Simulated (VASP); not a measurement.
# RbZn4As3 (P4/mmm) in VASP: single point with r2SCAN

Aim: the single point of RbZn4As3 with r2SCAN.

Everything below comes from runs of VASP 6.6.1. Logs are shortened: lines on timing, memory, paths and dates and some standing lists are left out, and cuts for length are marked.

## 1. The cell of the first run

It takes space group P4/mmm (No. 123, tetragonal). Conventional cell: a = 4.149 Å, b = 4.149 Å, c = 10.405 Å, α = 90.00°, β = 90.00°, γ = 90.00°. Within 4.8 Å of Rb (site symmetry 4/mmm) lie 8 As at 3.66 Å and 8 Zn at 4.12 Å and 4 Rb at 4.15 Å. Zn (site symmetry 2mm) has 4 As at 2.49 to 2.64 Å and 5 Zn at 2.93 to 3.28 Å within 3.3 Å. Within 3.3 Å of As (site symmetry 4mm) lie 4 Zn at 2.49 Å. Within 3.5 Å of As (site symmetry 4/mmm) lie 8 Zn at 2.64 Å.

## 2. Single point, r2SCAN

POSCAR

```
RbZn4As3
1.0
    4.1494847680      0.0000000000      0.0000000000
    0.0000000000      4.1494847680      0.0000000000
    0.0000000000      0.0000000000     10.4053358524
Rb Zn As
1 4 3
Direct
    0.0000000000      0.0000000000      0.5000000000
    0.0000000000      0.5000000000      0.1575510653
    0.5000000000      0.0000000000      0.1575510653
    0.0000000000      0.5000000000      0.8424489347
    0.5000000000      0.0000000000      0.8424489347
    0.5000000000      0.5000000000      0.2893625868
    0.5000000000      0.5000000000      0.7106374132
    0.0000000000      0.0000000000      0.0000000000
```

INCAR.step1

```
SYSTEM = RbZn4As3
PREC = Accurate
ENCUT = 520
ISMEAR = -1
SIGMA = 0.02
LREAL = .FALSE.
LASPH = .TRUE.
NELM = 60
NBANDS = 46
GGA = PE
ALGO = Normal
EDIFF = 1E-4
LWAVE = .TRUE.
LCHARG = .FALSE.
```

INCAR.step2

```
SYSTEM = RbZn4As3
PREC = Accurate
ENCUT = 520
EDIFF = 1E-7
ISMEAR = -1
SIGMA = 0.02
LREAL = .FALSE.
LASPH = .TRUE.
NELM = 60
ALGO = Normal
ISIF = 2
LWAVE = .FALSE.
LCHARG = .FALSE.
METAGGA = R2SCAN
LMIXTAU = .TRUE.
NBANDS = 46
ISTART = 1
```

KPOINTS

```
regular mesh
0
G
  6 6 4
  0 0 0
```

Potentials or basis: VASP PAW PBE potentials, release 64 (Rb_sv, Zn, As).

Started as:

```
> cat potpaw_PBE.64/Rb_sv/POTCAR potpaw_PBE.64/Zn/POTCAR potpaw_PBE.64/As/POTCAR > POTCAR
> cp INCAR.step1 INCAR
> mpirun -np 1 vasp_std > vasp.out
> cp INCAR.step2 INCAR
> mpirun -np 1 vasp_std > vasp.out
```

OUTCAR:

```text
SYSTEM = RbZn4As3
   PREC = Accurate
   ENCUT = 520
   EDIFF = 1E-7
   ISMEAR = -1
   LREAL = .FALSE.
   LASPH = .TRUE.
   NELM = 60
   ISIF = 2
   METAGGA = R2SCAN
   ISTART = 1

 ion  position               nearest neighbor table
   1  0.000  0.000  0.500-   6 3.66   7 3.66   6 3.66   7 3.66   6 3.66   7 3.66   6 3.66   7 3.66
                             4 4.12   5 4.12   3 4.12   5 4.12   2 4.12   3 4.12   2 4.12   4 4.12
   2  0.000  0.500  0.158-   6 2.49   6 2.49   8 2.64   8 2.64   3 2.93   3 2.93   3 2.93   3 2.93
                             1 4.12   1 4.12
   3  0.500  0.000  0.158-   6 2.49   6 2.49   8 2.64   8 2.64   2 2.93   2 2.93   2 2.93   2 2.93
                             1 4.12   1 4.12
   4  0.000  0.500  0.842-   7 2.49   7 2.49   8 2.64   8 2.64   5 2.93   5 2.93   5 2.93   5 2.93
                             1 4.12   1 4.12
   5  0.500  0.000  0.842-   7 2.49   7 2.49   8 2.64   8 2.64   4 2.93   4 2.93   4 2.93   4 2.93
                             1 4.12   1 4.12
   6  0.500  0.500  0.289-   2 2.49   3 2.49   3 2.49   2 2.49   1 3.66   1 3.66   1 3.66   1 3.66

   7  0.500  0.500  0.711-   4 2.49   5 2.49   5 2.49   4 2.49   1 3.66   1 3.66   1 3.66   1 3.66

   8  0.000  0.000  0.000-   2 2.64   3 2.64   4 2.64   5 2.64   2 2.64   4 2.64   3 2.64   5 2.64

  LATTYP: Found a simple tetragonal cell.
 ALAT       =     4.1494847680
 C/A-ratio  =     2.5076211709

  Lattice vectors:

 A1 = (   4.1494847680,   0.0000000000,   0.0000000000)
 A2 = (   0.0000000000,   4.1494847680,   0.0000000000)
 A3 = (   0.0000000000,   0.0000000000,  10.4053358524)

Analysis of symmetry for initial positions (statically):
=====================================================================
 Subroutine PRICEL returns:
 Original cell was already a primitive cell.

 Routine SETGRP: Setting up the symmetry group for a
 simple tetragonal supercell.

 Subroutine GETGRP returns: Found 16 space group operations
 (whereof 16 operations were pure point group operations)
 out of a pool of 16 trial point group operations.

The static configuration has the point symmetry D_4h.

Analysis of symmetry for dynamics (positions and initial velocities):
=====================================================================
 Subroutine PRICEL returns:
 Original cell was already a primitive cell.

 Routine SETGRP: Setting up the symmetry group for a
 simple tetragonal supercell.

 Subroutine GETGRP returns: Found 16 space group operations
 (whereof 16 operations were pure point group operations)
 out of a pool of 16 trial point group operations.

The dynamic configuration has the point symmetry D_4h.

 Subroutine INISYM returns: Found 16 space group operations
 (whereof 16 operations are pure point group operations),
 and found     1 'primitive' translations

----------------------------------------------------------------------------------------

                                     Primitive cell

  volume of cell :     179.1614

  direct lattice vectors                    reciprocal lattice vectors
     4.149484768  0.000000000  0.000000000     0.240993775  0.000000000  0.000000000
     0.000000000  4.149484768  0.000000000     0.000000000  0.240993775  0.000000000
     0.000000000  0.000000000 10.405335852     0.000000000  0.000000000  0.096104538

  length of vectors
     4.149484768  4.149484768 10.405335852     0.240993775  0.240993775  0.096104538

  position of ions in fractional coordinates (direct lattice)
     0.000000000  0.000000000  0.500000000
     0.000000000  0.500000000  0.157551065
     0.500000000  0.000000000  0.157551065
     0.000000000  0.500000000  0.842448935
     0.500000000  0.000000000  0.842448935
     0.500000000  0.500000000  0.289362587
     0.500000000  0.500000000  0.710637413
     0.000000000  0.000000000  0.000000000

  ion indices of the primitive-cell ions
   primitive index   ion index
                 1           1
                 2           2
                 3           3
                 4           4
                 5           5
                 6           6
                 7           7
                 8           8

----------------------------------------------------------------------------------------

 KPOINTS: regular mesh

Automatic generation of k-mesh.
 Grid dimensions read from file:
 generate k-points for:    6    6    4

 Generating k-lattice:

  Cartesian coordinates                     Fractional coordinates (reciprocal lattice)
     0.040165629  0.000000000  0.000000000     0.166666667  0.000000000  0.000000000
     0.000000000  0.040165629  0.000000000     0.000000000  0.166666667  0.000000000
     0.000000000  0.000000000  0.024026135     0.000000000  0.000000000  0.250000000

  Length of vectors
     0.040165629  0.040165629  0.024026135

  Shift w.r.t. Gamma in fractional coordinates (k-lattice)
     0.000000000  0.000000000  0.000000000

 Subroutine IBZKPT returns following result:
 ===========================================

 Found     30 irreducible k-points:

 Following reciprocal coordinates:
            Coordinates               Weight
  0.000000  0.000000  0.000000      1.000000
  0.166667  0.000000  0.000000      4.000000
  0.333333  0.000000  0.000000      4.000000
  0.500000  0.000000  0.000000      2.000000
  0.166667  0.166667  0.000000      4.000000
  0.333333  0.166667  0.000000      8.000000
[... 16 lines left out ...]
  0.333333  0.000000  0.500000      4.000000
  0.500000  0.000000  0.500000      2.000000
 [... further k-points ...]
   k-points           NKPTS =     30   k-points in BZ     NKDIM =     30   number of bands    NBANDS=     46
   number of dos      NEDOS =    301   number of ions     NIONS =      8
   total plane-waves  NPLWV =  81920
   dimension x,y,z NGX =    32 NGY =   32 NGZ =   80
   dimension x,y,z NGXF=    64 NGYF=   64 NGZF=  160
   ions per type =               1   4   3
   NGX,Y,Z   is equivalent  to a cutoff of  12.82, 12.82, 12.78 a.u.
   NGXF,Y,Z  is equivalent  to a cutoff of  25.64, 25.64, 25.56 a.u.
 SYSTEM =  RbZn4As3
   PREC   = accura    normal or accurate (medium, high low for compatibility)
   ISTART =      1    job   : 0-new  1-cont  2-samecut
   ICHARG =      0    charge: 1-file 2-atom 10-const
   ISPIN  =      1    spin polarized calculation?
   LNONCOLLINEAR =      F non collinear calculations
   LSORBIT =      F    spin-orbit coupling
   LASPH  =      T    aspherical Exc in radial PAW
   ENCUT  =  520.0 eV  38.22 Ry    6.18 a.u.   7.72  7.72 19.35*2*pi/ulx,y,z
   NELM   =     60;   NELMIN=  2; NELMDL=  0     # of ELM steps
   EDIFF  = 0.1E-06   stopping-criterion for ELM
   LREAL  =      F    real-space projection
   EDIFFG = 0.1E-05   stopping-criterion for IOM
   NSW    =      0    number of steps for IOM
   IBRION =     -1    ionic relax: 0-MD 1-quasi-New 2-CG
   NFREE  =      0    steps in history (QN), initial steepest desc. (CG)
   ISIF   =      2    stress and relaxation
   ISYM   =      2    0-nonsym 1-usesym 2-fastsym
   POTIM  = 0.5000    time-step for ionic-motion
   TEBEG  =    0.0;   TEEND  =   0.0 temperature during run
   PSTRESS=    0.0 pullay stress
   NELECT =      72.0000    total number of electrons
   NUPDOWN=      -1.0000    fix difference up-down
   EMIN   =  10.00;   EMAX   =-10.00  energy-range for DOS
   EFERMI =   0.00;   METHOD = LEGACY
   ISMEAR =    -1;   SIGMA  =   0.02  broadening in eV -4-tet -1-fermi 0-gaus
   EFERMI_NEDOS =   21; number of points for ismear=-14 and -15
   IALGO  =     38    algorithm
   IMIX   =      4    mixing-type and parameters
     AMIX     =   0.40;   BMIX     =  1.00
     AMIX_MAG =   1.60;   BMIX_MAG =  1.00
  volume/ion in A,a.u.               =      22.40       151.13
  Fermi-wavevector in a.u.,A,eV,Ry     =   1.208104  2.282985 19.857898  1.459514
  Thomas-Fermi vector in A             =   2.343721
   LORBIT       =      0    0 simple, 1 ext, 2 COOP (PROOUT), +10 PAW based schemes
   METAGGA = R2SCAN    functional components
   LHFCALC =     F    Hartree Fock is set to
   AEXX    =    0.0000 exact exchange contribution
   IVDW    =     0    specifies the selected vdW correction
   LEPSILON=     F    determine dielectric tensor
   LRPA    =     F    only Hartree local field effects (RPA)
 non-spin polarized calculation
  energy-cutoff  :      520.00
  volume of cell :      179.16
 maximum number of plane-waves:      4870
 NGX is ok and might be reduce to    32
   NGX = 15   NGY = 15   NGZ = 39

 number of electron      71.9999905 magnetization

 Free energy of the ion-electron system (eV)
  ---------------------------------------------------
  ext. energy  EPLUGINS =         0.00000000
  ---------------------------------------------------
  free energy    TOTEN  =       -96.75994577 eV

  energy without entropy =      -96.75992943  energy(sigma->0) =      -96.75993760

 E-fermi :   2.6942     XC(G=0): -10.0764

 val. band max:        2.5519341266   @ k =   0.0000   0.0000   0.0000
 cond. band min:       2.8261509653   @ k =   0.0000   0.0000   0.0000
 fundamental gap:      0.2742168386
 Fermi energy:         2.6942151908

 k-point     1 :       0.0000    0.0000    0.0000
  band No.  band energies     occupation
      1     -25.8649      2.00000
      2     -10.3211      2.00000
      3      -9.8732      2.00000
      4      -9.3081      2.00000
      5      -9.3081      2.00000
      6      -8.8709      2.00000
[... 38 lines left out ...]
     45       7.8064      0.00000
     46       8.2331      0.00000

 k-point     2 :       0.1667    0.0000    0.0000
  band No.  band energies     occupation
      1     -25.8603      2.00000
      2     -10.1746      2.00000
      3      -9.7742      2.00000
      4      -9.4337      2.00000
      5      -9.2995      2.00000
      6      -8.8536      2.00000
[... 1070 lines left out ...]
 k-point    24 :       0.5000    0.0000    0.5000
  band No.  band energies     occupation
      1     -25.8465      2.00000
      2      -9.8151      2.00000
      3      -9.5002      2.00000
      4      -9.3947      2.00000
      5      -9.2734      2.00000
      6      -8.8513      2.00000
[... 38 lines left out ...]
     45       7.9529      0.00000
     46       8.3481      0.00000

 [... further k-points ...]

------------------------ aborting loop because EDIFF is reached ----------------------------------------

  FORCE on cell =-STRESS in cart. coord.  units (eV):
  Direction    XX          YY          ZZ          XY          YZ          ZX
  --------------------------------------------------------------------------------------
  -------------------------------------------------------------------------------------
  Total        0.1736256      0.1736256      0.2122154      0.0000000     -0.0000000     -0.0000000
  in kB        1.5526726      1.5526726      1.8977679      0.0000000     -0.0000000     -0.0000000
  external PRESSURE =       1.6677044 kB  Pullay stress =       0.0000000 kB

 VOLUME and BASIS-vectors are now :
 -----------------------------------------------------------------------------
  energy-cutoff  :      520.00
  volume of cell :      179.16
      direct lattice vectors                 reciprocal lattice vectors
     4.149484768  0.000000000  0.000000000     0.240993775  0.000000000  0.000000000
     0.000000000  4.149484768  0.000000000     0.000000000  0.240993775  0.000000000
     0.000000000  0.000000000 10.405335852     0.000000000  0.000000000  0.096104538

 POSITION                                       TOTAL-FORCE (eV/Angst)
 -----------------------------------------------------------------------------------
      0.00000      0.00000      5.20267        -0.000000      0.000000      0.000000
      0.00000      2.07474      1.63937        -0.000000      0.000000     -0.008333
      2.07474      0.00000      1.63937        -0.000000     -0.000000     -0.008333
      0.00000      2.07474      8.76596         0.000000      0.000000      0.008333
      2.07474      0.00000      8.76596         0.000000     -0.000000      0.008333
      2.07474      2.07474      3.01091        -0.000000     -0.000000      0.027883
      2.07474      2.07474      7.39442        -0.000000      0.000000     -0.027883
      0.00000      0.00000      0.00000        -0.000000      0.000000      0.000000
 -----------------------------------------------------------------------------------
    total drift:                                0.000000      0.000000     -0.000000

  FREE ENERGIE OF THE ION-ELECTRON SYSTEM (eV)
  ---------------------------------------------------
  free  energy   TOTEN  =       -96.7599457747 eV

  energy  without entropy=      -96.7599294298  energy(sigma->0) =      -96.75993760
```

Run time: 11 min. Hardware: 1 thread of Intel Xeon Platinum 8259CL at 2.50GHz (Skylake/Cascade Lake), shared host; peak memory 0.43 GiB.

What came out:

```yaml
Free_energy: -96.7599 eV
Pressure: 0.2 GPa
Largest_force: 0.028 eV/Å
Band_gap_on_the_k_mesh: 0.27 eV
```

Forces in eV/Å, atoms in the order of the input:
```
Rb   0.000  0.000  0.000
Zn   0.000  0.000 -0.008
Zn   0.000  0.000 -0.008
Zn   0.000  0.000  0.008
Zn   0.000  0.000  0.008
As   0.000  0.000  0.028
As   0.000  0.000 -0.028
As   0.000  0.000  0.000
```

Caveat: semilocal functionals underestimate gaps, and a narrow one can read as zero; the PAW data sets were made with another functional, which shifts forces and pressure a little.
